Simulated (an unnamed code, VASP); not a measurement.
# MoP: VASP beside the unnamed code, part 2 of 2

Wanted: the spread between two codes on one cell, functional and k mesh. The cell is taken from a series of VASP runs on this material, whose earlier steps may have relaxed, scaled or displaced it; both programs get it as it stands.

VASP 6.6.1 and the unnamed code.

So far: Starting point; the unnamed code: zone-centre phonons, PBEsol.

**3. VASP: zone-centre phonons, PBEsol**

Level of this step: PBEsol; plane waves and PAW (Mo_sv, P) (VASP).

The same cell, functional, mesh and smearing now go to VASP, with its own data sets and cutoff.

Lines of VASP's logs that name or quote its potential files are left out.

INCAR reads:

```
SYSTEM = MoP
PREC = Accurate
ENCUT = 400
EDIFF = 1E-08
NELM = 100
ISMEAR = 1
SIGMA = 0.2
LREAL = .FALSE.
ALGO = Normal
GGA = PS
NBANDS = 15
LASPH = .TRUE.
LORBIT = 11
LWAVE = .FALSE.
LCHARG = .FALSE.
KPAR = 2
IBRION = 8
ISIF = 2
```

POSCAR reads:

```
MoP
1.0
    3.1992169791      0.0000000000      0.0000000000
   -1.5996084895      2.7706031761      0.0000000000
    0.0000000000      0.0000000000      3.1824199546
Mo P
1 1
Direct
    0.0000000000      0.0000000000      0.0000000000
    0.3333333333      0.6666666667      0.5000000000
```

KPOINTS reads:

```
Automatic mesh
0
Gamma
14 14 12
0 0 0
```

Potentials, in the order of the species: Mo_sv and P (PBE family, release 64).

Run with:

```bash
$ mpirun -np 2 vasp_std
```

Numbers of over 12 decimals in the logs are rounded to 6 here.

The program printed:

```text
[banner, memory and clock lines left out]
running    2 mpi-ranks, on    1 nodes
 distrk:  each k-point on    1 cores,    2 groups
 distr:  one band on    1 cores,    1 groups

 POSCAR found type information on POSCAR MoP
 POSCAR found :  2 types and       2 ions
|                                                                             |
|               ----> ADVICE to this user running VASP <----                  |
|                                                                             |
|     You enforced a specific xc type in the INCAR file but a different       |
|     [... a line on the potential file left out ...]
|     I HOPE YOU KNOW WHAT YOU ARE DOING!                                     |
|                                                                             |

 LDA part: xc-table for (Slater+PW92), standard interpolation
 POSCAR, INCAR and KPOINTS ok, starting setup
 FFT: planning ... GRIDC
 FFT: planning ... GRID_SOFT
 FFT: planning ... GRID
 WAVECAR not read
 entering main loop
       N       E                     dE             d eps       ncg     rms          rms(c)
DAV:   1     0.931544997963E+02    0.93154E+02   -0.86570E+03  5064   0.991E+02
DAV:   2    -0.183031991261E+02   -0.11146E+03   -0.10905E+03  6363   0.289E+02
DAV:   3    -0.200917494343E+02   -0.17886E+01   -0.17834E+01  5901   0.356E+01
DAV:   4    -0.200994332212E+02   -0.76838E-02   -0.76829E-02  6398   0.270E+00
DAV:   5    -0.200994957443E+02   -0.62523E-04   -0.62522E-04  5936   0.221E-01    0.235E+01
DAV:   6    -0.191101643626E+02    0.98933E+00   -0.41079E+00  5467   0.172E+01    0.556E+00
DAV:   7    -0.190643989383E+02    0.45765E-01   -0.19111E-01  5215   0.375E+00    0.414E+00
DAV:   8    -0.190492293723E+02    0.15170E-01   -0.32942E-02  6370   0.137E+00    0.302E-01
DAV:   9    -0.190491074502E+02    0.12192E-03   -0.62689E-04  5558   0.235E-01    0.191E-01
DAV:  10    -0.190490778433E+02    0.29607E-04   -0.21630E-04  6188   0.144E-01    0.299E-02
DAV:  11    -0.190490767085E+02    0.11348E-05   -0.14149E-05  5537   0.355E-02    0.175E-02
DAV:  12    -0.190490765830E+02    0.12551E-06   -0.54478E-07  6174   0.583E-03    0.216E-03
DAV:  13    -0.190490764841E+02    0.98848E-07   -0.19866E-08  5297   0.123E-03    0.562E-04
DAV:  14    -0.190490764767E+02    0.74142E-08   -0.16280E-09  2940   0.322E-04
   1 F= -.19049076E+02 E0= -.19049430E+02  d E =0.106148E-02
 Linear response reoptimize wavefunctions to high precision
DAV:   1    -0.190490764795E+02   -0.28131E-08   -0.46366E-10  3577   0.214E-04
DAV:   2    -0.190490764795E+02   -0.45475E-11   -0.24013E-11  2688   0.442E-05
 Linear response DOF=           4
 Linear response progress:
  Degree of freedom:   1/  4
       N       E                     dE             d eps       ncg     rms          rms(c)
RMM:   1    -0.773773260725E+00   -0.77377E+00    0.40515E+00 22086   0.232E+01
RMM:   2    -0.571063643166E+00    0.20271E+00   -0.28105E-01 31563   0.407E+00    0.179E-01
RMM:   3    -0.569916424116E+00    0.11472E-02   -0.57750E-03 42049   0.568E-01    0.967E-02
RMM:   4    -0.568877436078E+00    0.10390E-02   -0.46270E-04 46874   0.169E-01    0.364E-02
RMM:   5    -0.568645906191E+00    0.23153E-03   -0.58489E-05 48801   0.492E-02    0.798E-03
RMM:   6    -0.568697106013E+00   -0.51200E-04   -0.96375E-06 43321   0.158E-02    0.167E-03
RMM:   7    -0.568715386659E+00   -0.18281E-04   -0.28287E-06 46847   0.579E-03    0.699E-04
RMM:   8    -0.568713272066E+00    0.21146E-05   -0.53497E-07 46455   0.249E-03    0.107E-04
RMM:   9    -0.568715465232E+00   -0.21932E-05   -0.56464E-07 46219   0.105E-03    0.560E-05
RMM:  10    -0.568717322631E+00   -0.18574E-05   -0.14568E-07 45030   0.516E-04    0.155E-05
RMM:  11    -0.568717236000E+00    0.86632E-07   -0.87759E-08 49857   0.229E-04    0.924E-06
RMM:  12    -0.568717408953E+00   -0.17295E-06   -0.32726E-08 47092   0.118E-04    0.429E-06
RMM:  13    -0.568717511581E+00   -0.10263E-06   -0.22613E-08 48391   0.646E-05    0.248E-06
RMM:  14    -0.568717641418E+00   -0.12984E-06   -0.98071E-09 44719   0.405E-05    0.132E-06
RMM:  15    -0.568717589874E+00    0.51544E-07   -0.55781E-09 40850   0.217E-05    0.105E-06
RMM:  16    -0.568717616245E+00   -0.26371E-07   -0.26832E-09 42118   0.124E-05    0.449E-07
RMM:  17    -0.568717621260E+00   -0.50148E-08   -0.20187E-09 32330   0.725E-06    0.450E-07
 first order change of Fermi-energy  -0.15658E-03
 force on displaced ion       1 direction 1 : -14.533  -0.001   0.000
 Linear response progress:
  Degree of freedom:   2/  4
       N       E                     dE             d eps       ncg     rms          rms(c)
RMM:   1    -0.794075730255E+00   -0.79408E+00    0.40416E+00  8010   0.230E+01
RMM:   2    -0.593964977358E+00    0.20011E+00   -0.27156E-01 11335   0.377E+00    0.159E-01
RMM:   3    -0.593072775429E+00    0.89220E-03   -0.42130E-03 14135   0.496E-01    0.856E-02
RMM:   4    -0.592046498343E+00    0.10263E-02   -0.44119E-04 14827   0.156E-01    0.241E-02
RMM:   5    -0.591919209406E+00    0.12729E-03   -0.51322E-05 16659   0.407E-02    0.138E-02
RMM:   6    -0.591855968579E+00    0.63241E-04   -0.86204E-06 15040   0.148E-02    0.964E-04
RMM:   7    -0.591864008033E+00   -0.80395E-05   -0.14926E-06 15734   0.480E-03    0.547E-04
RMM:   8    -0.591876985587E+00   -0.12978E-04    0.10690E-07 14819   0.217E-03    0.165E-04
RMM:   9    -0.591878916373E+00   -0.19308E-05   -0.93790E-08 16844   0.827E-04    0.750E-05
RMM:  10    -0.591877269364E+00    0.16470E-05   -0.96644E-09 15466   0.452E-04    0.255E-05
RMM:  11    -0.591877669270E+00   -0.39991E-06   -0.73142E-08 15081   0.201E-04    0.158E-05
RMM:  12    -0.591878266704E+00   -0.59743E-06   -0.36145E-08 15027   0.135E-04    0.628E-06
RMM:  13    -0.591878104253E+00    0.16245E-06   -0.30173E-08 14571   0.608E-05    0.308E-06
RMM:  14    -0.591878168547E+00   -0.64294E-07   -0.30253E-08 15735   0.308E-05    0.165E-06
RMM:  15    -0.591878229534E+00   -0.60987E-07   -0.47753E-08 15579   0.197E-05    0.362E-07
RMM:  16    -0.591878218307E+00    0.11228E-07   -0.46076E-08 12715   0.976E-06    0.386E-07
RMM:  17    -0.591878227585E+00   -0.92778E-08   -0.53200E-08 11041   0.600E-06    0.210E-07
 first order change of Fermi-energy   0.17307E-02
 force on displaced ion       1 direction 3 :  -0.000   0.000 -14.495
 Linear response progress:
  Degree of freedom:   3/  4
       N       E                     dE             d eps       ncg     rms          rms(c)
RMM:   1    -0.503581265457E-01   -0.50358E-01   -0.42816E-02 51110   0.141E+00
RMM:   2    -0.418515576792E-01    0.85066E-02   -0.31918E-03 33499   0.347E-01    0.134E-01
RMM:   3    -0.420750187744E-01   -0.22346E-03   -0.17385E-04 33608   0.747E-02    0.748E-02
RMM:   4    -0.423377736184E-01   -0.26275E-03   -0.10146E-04 34439   0.513E-02    0.146E-02
RMM:   5    -0.423158793400E-01    0.21894E-04   -0.45240E-06 35008   0.128E-02    0.349E-03
RMM:   6    -0.423152598320E-01    0.61951E-06   -0.39085E-08 35674   0.212E-03    0.221E-03
RMM:   7    -0.423168716087E-01   -0.16118E-05    0.42259E-07 34439   0.891E-04    0.354E-04
RMM:   8    -0.423168891733E-01   -0.17565E-07    0.38317E-08 38177   0.204E-04    0.144E-04
RMM:   9    -0.423169090409E-01   -0.19868E-07   -0.32370E-08 35537   0.557E-05    0.476E-06
RMM:  10    -0.423169125622E-01   -0.35214E-08    0.71454E-09 35355   0.154E-05    0.234E-06
 first order change of Fermi-energy   0.40418E-04
 force on displaced ion       2 direction 1 : -14.541  -0.000   0.000
 Linear response progress:
  Degree of freedom:   4/  4
       N       E                     dE             d eps       ncg     rms          rms(c)
RMM:   1    -0.574947520552E-01   -0.57495E-01   -0.33241E-02 17513   0.162E+00
RMM:   2    -0.483070267860E-01    0.91877E-02   -0.37140E-03 11934   0.369E-01    0.123E-01
RMM:   3    -0.485065708850E-01   -0.19954E-03   -0.52625E-04 11435   0.123E-01    0.551E-02
RMM:   4    -0.488260892040E-01   -0.31952E-03   -0.18905E-04 12323   0.756E-02    0.156E-02
RMM:   5    -0.488336158831E-01   -0.75267E-05   -0.10017E-05 12128   0.239E-02    0.502E-03
RMM:   6    -0.488450017668E-01   -0.11386E-04   -0.89196E-07 11834   0.489E-03    0.339E-03
RMM:   7    -0.488456115904E-01   -0.60982E-06   -0.22923E-07 12752   0.153E-03    0.756E-04
RMM:   8    -0.488476996991E-01   -0.20881E-05   -0.42160E-09 11882   0.548E-04    0.139E-04
RMM:   9    -0.488479419099E-01   -0.24221E-06    0.18818E-09 12595   0.140E-04    0.460E-05
RMM:  10    -0.488478720869E-01    0.69823E-07    0.25991E-08 12285   0.515E-05    0.141E-05
RMM:  11    -0.488479159025E-01   -0.43816E-07    0.32577E-08 12001   0.223E-05    0.148E-06
RMM:  12    -0.488479120590E-01    0.38435E-08    0.88446E-09 12708   0.580E-06    0.433E-07
 first order change of Fermi-energy  -0.75657E-03
 force on displaced ion       2 direction 3 :  -0.000  -0.000 -14.499
 Linear response finished
```

Parts of OUTCAR (step 3):

```text
ion  position               nearest neighbor table
   1  0.000  0.000  0.000-   2 2.44   2 2.44   2 2.44   2 2.44   2 2.44   2 2.44
   2  0.333  0.667  0.500-   1 2.44   1 2.44   1 2.44   1 2.44   1 2.44   1 2.44

  LATTYP: Found a hexagonal cell.
 ALAT       =     3.1992169791
 C/A-ratio  =     0.9947496451

 Subroutine GETGRP returns: Found 12 space group operations
 (whereof 12 operations were pure point group operations)

The static configuration has the point symmetry D_3h.

 Found    168 irreducible k-points:

   k-points           NKPTS =    168   k-points in BZ     NKDIM =    168   number of bands    NBANDS=     15

   dimension x,y,z NGX =    24 NGY =   24 NGZ =   24
   dimension x,y,z NGXF=    48 NGYF=   48 NGZF=   48

   ENCUT  =  400.0 eV  29.40 Ry    5.42 a.u.   5.22  5.22  5.19*2*pi/ulx,y,z

   NELECT =      19.0000    total number of electrons

 k-points in reciprocal lattice and weights: Automatic mesh
   0.00000000  0.00000000  0.00000000       0.000
   0.07142857  0.00000000  0.00000000       0.003
   0.14285714  0.00000000  0.00000000       0.003
   0.21428571 -0.00000000  0.00000000       0.003
   0.28571429  0.00000000  0.00000000       0.003
   0.35714286 -0.00000000  0.00000000       0.003
   0.42857143 -0.00000000  0.00000000       0.003
   0.50000000  0.00000000  0.00000000       0.001
   0.07142857  0.07142857  0.00000000       0.003
[...]
0.28571429  0.28571429  0.50000000       0.003
   0.35714286  0.28571429  0.50000000       0.003

 average (electrostatic) potential at core
       1 -69.4875       2 -77.0065

  Total        0.0864876      0.0864876     -0.1507505      0.0000000      0.0000000      0.0000000
  in kB        4.9123476      4.9123476     -8.5623688      0.0000000      0.0000000      0.0000000
  external PRESSURE =       0.4207754 kB  Pullay stress =       0.0000000 kB

  energy-cutoff  :      400.00
  volume of cell :       28.21
      direct lattice vectors                 reciprocal lattice vectors
     3.199216979  0.000000000  0.000000000     0.312576486  0.180466118  0.000000000
    -1.599608490  2.770603176  0.000000000     0.000000000  0.360932236  0.000000000
     0.000000000  0.000000000  3.182419955     0.000000000  0.000000000  0.314226285

 POSITION                                       TOTAL-FORCE (eV/Angst)
 -----------------------------------------------------------------------------------
      0.00000      0.00000      0.00000         0.000000     -0.000000      0.000000
     -0.00000      1.84707      1.59121        -0.000000      0.000000      0.000000
 -----------------------------------------------------------------------------------
    total drift:                               -0.000000     -0.000000      0.000000

 Eigenvectors and eigenvalues of the dynamical matrix
 ----------------------------------------------------

   1 f  =   12.319095 THz    77.403156 2PiTHz  410.920775 cm-1    50.947660 meV
             X         Y         Z           dx          dy          dz
      0.000000  0.000000  0.000000    -0.406843   -0.280051    0.000000
     -0.000000  1.847069  1.591210     0.716229    0.493018   -0.000000

   2 f  =   12.319095 THz    77.403156 2PiTHz  410.920775 cm-1    50.947660 meV
             X         Y         Z           dx          dy          dz
      0.000000  0.000000  0.000000    -0.280051    0.406843   -0.000000
     -0.000000  1.847069  1.591210     0.493018   -0.716229    0.000000

   3 f  =   12.301581 THz    77.293111 2PiTHz  410.336563 cm-1    50.875227 meV
             X         Y         Z           dx          dy          dz
      0.000000  0.000000  0.000000     0.000000   -0.000000   -0.493963
     -0.000000  1.847069  1.591210    -0.000000    0.000000    0.869483

   4 f/i=    0.000790 THz     0.004962 2PiTHz    0.026341 cm-1     0.003266 meV
             X         Y         Z           dx          dy          dz
      0.000000  0.000000  0.000000     0.000000   -0.000000   -0.869483
     -0.000000  1.847069  1.591210     0.000000   -0.000000   -0.493963

   5 f/i=    0.001508 THz     0.009477 2PiTHz    0.050314 cm-1     0.006238 meV
             X         Y         Z           dx          dy          dz
      0.000000  0.000000  0.000000    -0.592799    0.636113   -0.000000
     -0.000000  1.847069  1.591210    -0.336731    0.361334   -0.000000

   6 f/i=    0.001508 THz     0.009477 2PiTHz    0.050314 cm-1     0.006238 meV
             X         Y         Z           dx          dy          dz
      0.000000  0.000000  0.000000    -0.636113   -0.592799    0.000000
     -0.000000  1.847069  1.591210    -0.361334   -0.336731    0.000000

 ELASTIC MODULI CONTR FROM IONIC RELAXATION (kBar)
 Direction    XX          YY          ZZ          XY          YZ          ZX
 --------------------------------------------------------------------------------
 XX        -222.9597    222.9597      0.0000     -0.0000      0.0000      0.0000
 YY         222.9597   -222.9597     -0.0000     -0.0000      0.0000     -0.0000
 ZZ           0.0000     -0.0000     -0.0000      0.0000      0.0000      0.0000
 XY          -0.0000     -0.0000      0.0000   -222.9597      0.0000     -0.0000
 YZ           0.0000      0.0000      0.0000      0.0000      0.0000      0.0000
 ZX           0.0000     -0.0000      0.0000     -0.0000      0.0000     -0.0000
 --------------------------------------------------------------------------------
```

**4. Comparison**

Known differences besides the potentials themselves: the cutoff is 420 eV in the unnamed code and 400 eV in VASP; the unnamed code makes its cores anew for this functional, VASP keeps those of its PBE data sets. Total energies have different zeros and are not compared.

Compared:

```tsv
quantity	unnamed code	VASP	difference
optical mode 1 (cm⁻¹)	409.3	410.3	-0.26 %
optical mode 2 to 3 (cm⁻¹)	410.4	410.9	-0.13 %
```

Modes are paired by rising frequency and degeneracy, not by their patterns, so a pair may still set unlike modes beside each other.

**5. Outcome**

```yaml
r_m_s_difference_of_the_optical_zone_centre_modes_each_program_s_sorted_by_frequency_zone_centre_phonons_pbesol: 0.76 cm⁻¹
```

What this shows: The r.m.s. difference of the optical zone-centre modes, each program's sorted by frequency is 0.76 cm⁻¹ (zone-centre phonons, PBEsol). 1 further run of this series is not shown here. Such differences can come from data sets, numerical settings and the points named under the comparisons, not from the functional's error against experiment.

[Lines on the potential files, build, host, timing and source positions are cut from VASP's logs without a mark.]

[Logs are printed without paths, hosts, clocks, repeated set-up lines and the standing remarks that a program may print on its own settings, such as how far it seeks lower states.]

[Hosts, paths, dates, database ids (printed as entryN), source tags and the programs' standing remarks are cut or masked in the printed files.]
